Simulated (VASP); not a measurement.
# HfNi (Cmcm) in VASP: single point with PBEsol

Aim: the single point of HfNi with PBEsol.

Program: VASP 6.6.1. These are calculated values, not measurements. Logs are shortened: lines on timing, memory, paths and dates and some standing lists are left out, and cuts for length are marked.

**1. The cell of the first run**

The structure is orthorhombic, space group Cmcm (No. 63). Conventional cell: a = 3.202 Å, b = 9.834 Å, c = 4.035 Å, α = 90.00°, β = 90.00°, γ = 90.00°. Hf (site symmetry m2m) has 7 Ni at 2.63 to 2.72 Å and 8 Hf at 3.20 to 3.40 Å within 3.5 Å. Ni (site symmetry m2m) has 4 Ni at 2.61 to 3.20 Å and 7 Hf at 2.63 to 2.72 Å within 3.4 Å.

**2. Single point, PBEsol, collinear spin**

INCAR reads:

```
ALGO     = Normal         # electronic algorithm
EDIFF    = 1E-6           # SCF threshold, eV
ENCUT    = 520            # plane-wave cutoff, eV
GGA      = PS             # functional
ISIF     = 2              # what is computed and relaxed
ISMEAR   = -1             # smearing method
ISPIN    = 2              # spin polarisation
LASPH    = T              # aspherical terms in the spheres
LCHARG   = F              # write CHGCAR
LMAXMIX  = 4              # l up to which the mixer works
LORBIT   = 11             # projections on sites
LREAL    = F              # projectors in reciprocal space
LWAVE    = F              # write WAVECAR
MAGMOM   = 0.05 0.05 0.05 0.05 # initial moments
NBANDS   = 32             # bands
NELM     = 150            # most SCF steps
NUPDOWN  = 0.2            # fixed moment
PREC     = Accurate       # precision mode
SIGMA    = 0.08           # smearing width, eV
```

KPOINTS reads:

```
k-points
0
Gamma
  9 9 7
```

POSCAR reads:

```
HfNi
1.0
    1.6009300600     -4.9169400600      0.0000000000
    1.6009300600      4.9169400600      0.0000000000
    0.0000000000      0.0000000000      4.0348934400
Hf Ni
2 2
Direct
    0.8610144000      0.1389856000      0.7500000000
    0.1389856000      0.8610144000      0.2500000000
    0.5842545100      0.4157454900      0.7500000000
    0.4157454900      0.5842545100      0.2500000000
```

Potentials or basis: VASP PAW PBE potentials, release 64 (Hf_pv, Ni).

Command:

```
cat potpaw_PBE.64/Hf_pv/POTCAR potpaw_PBE.64/Ni/POTCAR > POTCAR
mpirun -np 1 vasp_std > vasp.out
```

OUTCAR:

```text
EDIFF = 1E-6
   ENCUT = 520
   GGA = PS
   ISIF = 2
   ISMEAR = -1
   ISPIN = 2
   LASPH = T
   LORBIT = 11
   LREAL = F
   NELM = 150
   NUPDOWN = 0.2
   PREC = Accurate

 ion  position               nearest neighbor table
   1  0.861  0.139  0.750-   4 2.63   4 2.63   4 2.63   4 2.63   3 2.72   3 2.72   3 2.72   2 3.38
                             2 3.38   2 3.38   2 3.38   2 3.40   2 3.40
   2  0.139  0.861  0.250-   3 2.63   3 2.63   3 2.63   3 2.63   4 2.72   4 2.72   4 2.72   1 3.38
                             1 3.38   1 3.38   1 3.38   1 3.40   1 3.40
   3  0.584  0.416  0.750-   4 2.61   4 2.61   2 2.63   2 2.63   2 2.63   2 2.63   1 2.72   1 2.72
                             1 2.72
   4  0.416  0.584  0.250-   3 2.61   3 2.61   1 2.63   1 2.63   1 2.63   1 2.63   2 2.72   2 2.72
                             2 2.72

  LATTYP: Found a base centered orthorhombic cell.
 ALAT       =     3.2018601200
 B/A-ratio  =     3.0713022279
 C/A-ratio  =     1.2601716780

  Lattice vectors:

 A1 = (   1.6009300600,  -4.9169400600,   0.0000000000)
 A2 = (   1.6009300600,   4.9169400600,   0.0000000000)
 A3 = (   0.0000000000,   0.0000000000,   4.0348934400)

Analysis of symmetry for initial positions (statically):
=====================================================================
 Subroutine PRICEL returns:
 Original cell was already a primitive cell.

 Routine SETGRP: Setting up the symmetry group for a
 base centered orthorhombic supercell.

 Subroutine GETGRP returns: Found  8 space group operations
 (whereof  4 operations were pure point group operations)
 out of a pool of  8 trial point group operations.

The static configuration has the point symmetry C_2h.
 The point group associated with its full space group is D_2h.

Analysis of symmetry for dynamics (positions and initial velocities):
=====================================================================
 Subroutine PRICEL returns:
 Original cell was already a primitive cell.

 Routine SETGRP: Setting up the symmetry group for a
 base centered orthorhombic supercell.

 Subroutine GETGRP returns: Found  8 space group operations
 (whereof  4 operations were pure point group operations)
 out of a pool of  8 trial point group operations.

The dynamic configuration has the point symmetry C_2h.
 The point group associated with its full space group is D_2h.

Analysis of structural, dynamic, and magnetic symmetry:
=====================================================================
 Subroutine PRICEL returns:
 Original cell was already a primitive cell.

 Routine SETGRP: Setting up the symmetry group for a
 base centered orthorhombic supercell.

 Subroutine GETGRP returns: Found  8 space group operations
 (whereof  4 operations were pure point group operations)
 out of a pool of  8 trial point group operations.

The overall configuration has the point symmetry C_2h.
 The point group associated with its full space group is D_2h.

 Subroutine INISYM returns: Found  8 space group operations
 (whereof  4 operations are pure point group operations),
 and found     1 'primitive' translations

----------------------------------------------------------------------------------------

                                     Primitive cell

  volume of cell :      63.5228

  direct lattice vectors                    reciprocal lattice vectors
     1.600930060 -4.916940060  0.000000000     0.312318453 -0.101689261  0.000000000
     1.600930060  4.916940060  0.000000000     0.312318453  0.101689261  0.000000000
     0.000000000  0.000000000  4.034893440     0.000000000  0.000000000  0.247838020

  length of vectors
     5.171003443  5.171003443  4.034893440     0.328456271  0.328456271  0.247838020

  position of ions in fractional coordinates (direct lattice)
     0.861014400  0.138985600  0.750000000
     0.138985600  0.861014400  0.250000000
     0.584254510  0.415745490  0.750000000
     0.415745490  0.584254510  0.250000000

  ion indices of the primitive-cell ions
   primitive index   ion index
                 1           1
                 2           2
                 3           3
                 4           4

----------------------------------------------------------------------------------------

 KPOINTS: k-points

Automatic generation of k-mesh.
 Grid dimensions read from file:
 generate k-points for:    9    9    7

 Generating k-lattice:

  Cartesian coordinates                     Fractional coordinates (reciprocal lattice)
     0.034702050 -0.011298807  0.000000000     0.111111111 -0.000000000  0.000000000
     0.034702050  0.011298807  0.000000000    -0.000000000  0.111111111  0.000000000
     0.000000000  0.000000000  0.035405431     0.000000000  0.000000000  0.142857143

  Length of vectors
     0.036495141  0.036495141  0.035405431

  Shift w.r.t. Gamma in fractional coordinates (k-lattice)
     0.000000000  0.000000000  0.000000000

 Subroutine IBZKPT returns following result:
 ===========================================

 Found    100 irreducible k-points:

 Following reciprocal coordinates:
            Coordinates               Weight
  0.000000  0.000000  0.000000      1.000000
  0.111111 -0.000000  0.000000      4.000000
  0.222222  0.000000  0.000000      4.000000
  0.333333  0.000000  0.000000      4.000000
  0.444444  0.000000  0.000000      4.000000
  0.111111  0.111111  0.000000      2.000000
[... 16 lines left out ...]
 -0.333333  0.333333  0.000000      2.000000
  0.444444  0.444444  0.000000      2.000000
 [... further k-points ...]
   k-points           NKPTS =    100   k-points in BZ     NKDIM =    100   number of bands    NBANDS=     32
   number of dos      NEDOS =    301   number of ions     NIONS =      4
   total plane-waves  NPLWV =  48000
   dimension x,y,z NGX =    40 NGY =   40 NGZ =   30
   dimension x,y,z NGXF=    80 NGYF=   80 NGZF=   60
   ions per type =               2   2
   NGX,Y,Z   is equivalent  to a cutoff of  12.86, 12.86, 12.36 a.u.
   NGXF,Y,Z  is equivalent  to a cutoff of  25.72, 25.72, 24.72 a.u.
 SYSTEM =  unknown system
   PREC   = accura    normal or accurate (medium, high low for compatibility)
   ISTART =      0    job   : 0-new  1-cont  2-samecut
   ICHARG =      2    charge: 1-file 2-atom 10-const
   ISPIN  =      2    spin polarized calculation?
   LNONCOLLINEAR =      F non collinear calculations
   LSORBIT =      F    spin-orbit coupling
   LASPH  =      T    aspherical Exc in radial PAW
   ENCUT  =  520.0 eV  38.22 Ry    6.18 a.u.   9.61  9.61  7.50*2*pi/ulx,y,z
   NELM   =    150;   NELMIN=  2; NELMDL= -5     # of ELM steps
   EDIFF  = 0.1E-05   stopping-criterion for ELM
   LREAL  =      F    real-space projection
   EDIFFG = 0.1E-04   stopping-criterion for IOM
   NSW    =      0    number of steps for IOM
   IBRION =     -1    ionic relax: 0-MD 1-quasi-New 2-CG
   NFREE  =      0    steps in history (QN), initial steepest desc. (CG)
   ISIF   =      2    stress and relaxation
   ISYM   =      2    0-nonsym 1-usesym 2-fastsym
   POTIM  = 0.5000    time-step for ionic-motion
   TEBEG  =    0.0;   TEEND  =   0.0 temperature during run
   PSTRESS=    0.0 pullay stress
   NELECT =      40.0000    total number of electrons
   NUPDOWN=       0.2000    fix difference up-down
   EMIN   =  10.00;   EMAX   =-10.00  energy-range for DOS
   EFERMI =   0.00;   METHOD = LEGACY
   ISMEAR =    -1;   SIGMA  =   0.08  broadening in eV -4-tet -1-fermi 0-gaus
   EFERMI_NEDOS =   21; number of points for ismear=-14 and -15
   IALGO  =     38    algorithm
   IMIX   =      4    mixing-type and parameters
     AMIX     =   0.40;   BMIX     =  1.00
     AMIX_MAG =   1.60;   BMIX_MAG =  1.00
  volume/ion in A,a.u.               =      15.88       107.17
  Fermi-wavevector in a.u.,A,eV,Ry     =   1.403196  2.651656 26.789319  1.968959
  Thomas-Fermi vector in A             =   2.525882
   LORBIT       =     11    0 simple, 1 ext, 2 COOP (PROOUT), +10 PAW based schemes
   GGA     = PS    functional components
   LHFCALC =     F    Hartree Fock is set to
   AEXX    =    0.0000 exact exchange contribution
   IVDW    =     0    specifies the selected vdW correction
   LEPSILON=     F    determine dielectric tensor
   LRPA    =     F    only Hartree local field effects (RPA)
 spin polarized calculation
  energy-cutoff  :      520.00
  volume of cell :       63.52
 maximum number of plane-waves:      1729
   NGX = 19   NGY = 19   NGZ = 15

 number of electron      40.0000003 magnetization       0.2000000

 Free energy of the ion-electron system (eV)
  ---------------------------------------------------
  ext. energy  EPLUGINS =         0.00000000
  ---------------------------------------------------
  free energy    TOTEN  =       -35.39528910 eV

  energy without entropy =      -35.34006643  energy(sigma->0) =      -35.36767776

 E-fermi :   6.5837     XC(G=0): -12.2843

 val. band max:        6.6832424132   @ k =   0.3333   0.0000   0.1429
 cond. band min:       6.5952470763   @ k =   0.3333   0.2222   0.2857
 fundamental gap:     -0.0879953369
 Fermi energy:         6.6975910361

 spin component 1

 k-point     1 :       0.0000    0.0000    0.0000
  band No.  band energies     occupation
      1     -24.0213      1.00000
      2     -23.9920      1.00000
      3     -23.7910      1.00000
      4     -23.7319      1.00000
      5     -23.7119      1.00000
      6     -23.6804      1.00000
[... 829 lines left out ...]
     31      15.1181      0.00000
     32      16.4230      0.00000

 [... further k-points ...]

 spin component 2

 k-point     1 :       0.0000    0.0000    0.0000
  band No.  band energies     occupation
      1     -23.9992      1.00000
      2     -23.9731      1.00000
      3     -23.7727      1.00000
      4     -23.7110      1.00000
      5     -23.6906      1.00000
      6     -23.6596      1.00000
[... 829 lines left out ...]
     31      15.1547      0.00000
     32      16.4563      0.00000

 [... further k-points ...]
[... 5 lines left out ...]
  --------------------------------------------------------------------------------------
  -------------------------------------------------------------------------------------
  Total       -0.5218667     -1.3036324     -0.8379304      0.0000000     -0.0000000      0.0000000
  in kB      -13.1625738    -32.8803470    -21.1343632      0.0000000     -0.0000000      0.0000000
  external PRESSURE =     -22.3924280 kB  Pullay stress =       0.0000000 kB

 VOLUME and BASIS-vectors are now :
 -----------------------------------------------------------------------------
  energy-cutoff  :      520.00
  volume of cell :       63.52
      direct lattice vectors                 reciprocal lattice vectors
     1.600930060 -4.916940060  0.000000000     0.312318453 -0.101689261  0.000000000
     1.600930060  4.916940060  0.000000000     0.312318453  0.101689261  0.000000000
     0.000000000  0.000000000  4.034893440     0.000000000  0.000000000  0.247838020

 POSITION                                       TOTAL-FORCE (eV/Angst)
 -----------------------------------------------------------------------------------
      1.60093     -3.55017      3.02617         0.000000      0.056143     -0.000000
      1.60093      3.55017      1.00872         0.000000     -0.056143     -0.000000
      1.60093     -0.82855      3.02617         0.000000      0.072080     -0.000000
      1.60093      0.82855      1.00872         0.000000     -0.072080      0.000000
 -----------------------------------------------------------------------------------
    total drift:                                0.000000      0.000000     -0.000000

  FREE ENERGIE OF THE ION-ELECTRON SYSTEM (eV)
  ---------------------------------------------------
  free  energy   TOTEN  =       -35.3952890984 eV

  energy  without entropy=      -35.3400664267  energy(sigma->0) =      -35.36767776

 total charge

# of ion       s       p       d       tot
------------------------------------------
    1        0.384   6.473   1.543   8.399
    2        0.384   6.473   1.543   8.399
    3        0.610   0.518   8.336   9.463
    4        0.610   0.518   8.336   9.463
--------------------------------------------------
tot          1.987  13.981  19.757  35.725

 magnetization (x)

# of ion       s       p       d       tot
------------------------------------------
    1        0.001   0.012   0.032   0.046
    2        0.001   0.012   0.032   0.046
    3        0.002   0.013   0.016   0.031
    4        0.002   0.013   0.016   0.031
--------------------------------------------------
tot          0.005   0.051   0.097   0.153
```

It took 7.7 min on 1 thread of Intel Xeon Platinum 8488C (Sapphire Rapids), shared host; peak memory 0.46 GiB.

Results:

```yaml
Free_energy: -35.3953 eV
Pressure: -2.2 GPa
Largest_force: 0.072 eV/Å
Net_moment: 0.20 μB per cell
Site_moments: Hf +0.05; Ni +0.03 μB
Valence_electrons_inside_the_program's_atomic_spheres: Hf 8.40; Ni 9.46
```

Forces on the atoms (eV/Å):
```
Hf   0.000  0.056  0.000
Hf   0.000 -0.056  0.000
Ni   0.000  0.072  0.000
Ni   0.000 -0.072  0.000
```

Caveat: the PAW data sets were made with another functional, which shifts forces and pressure a little; spin-orbit coupling is left out, which moves the levels of the heavy elements; the total moment is fixed, so each spin has its own Fermi level and the state may be an excited one.
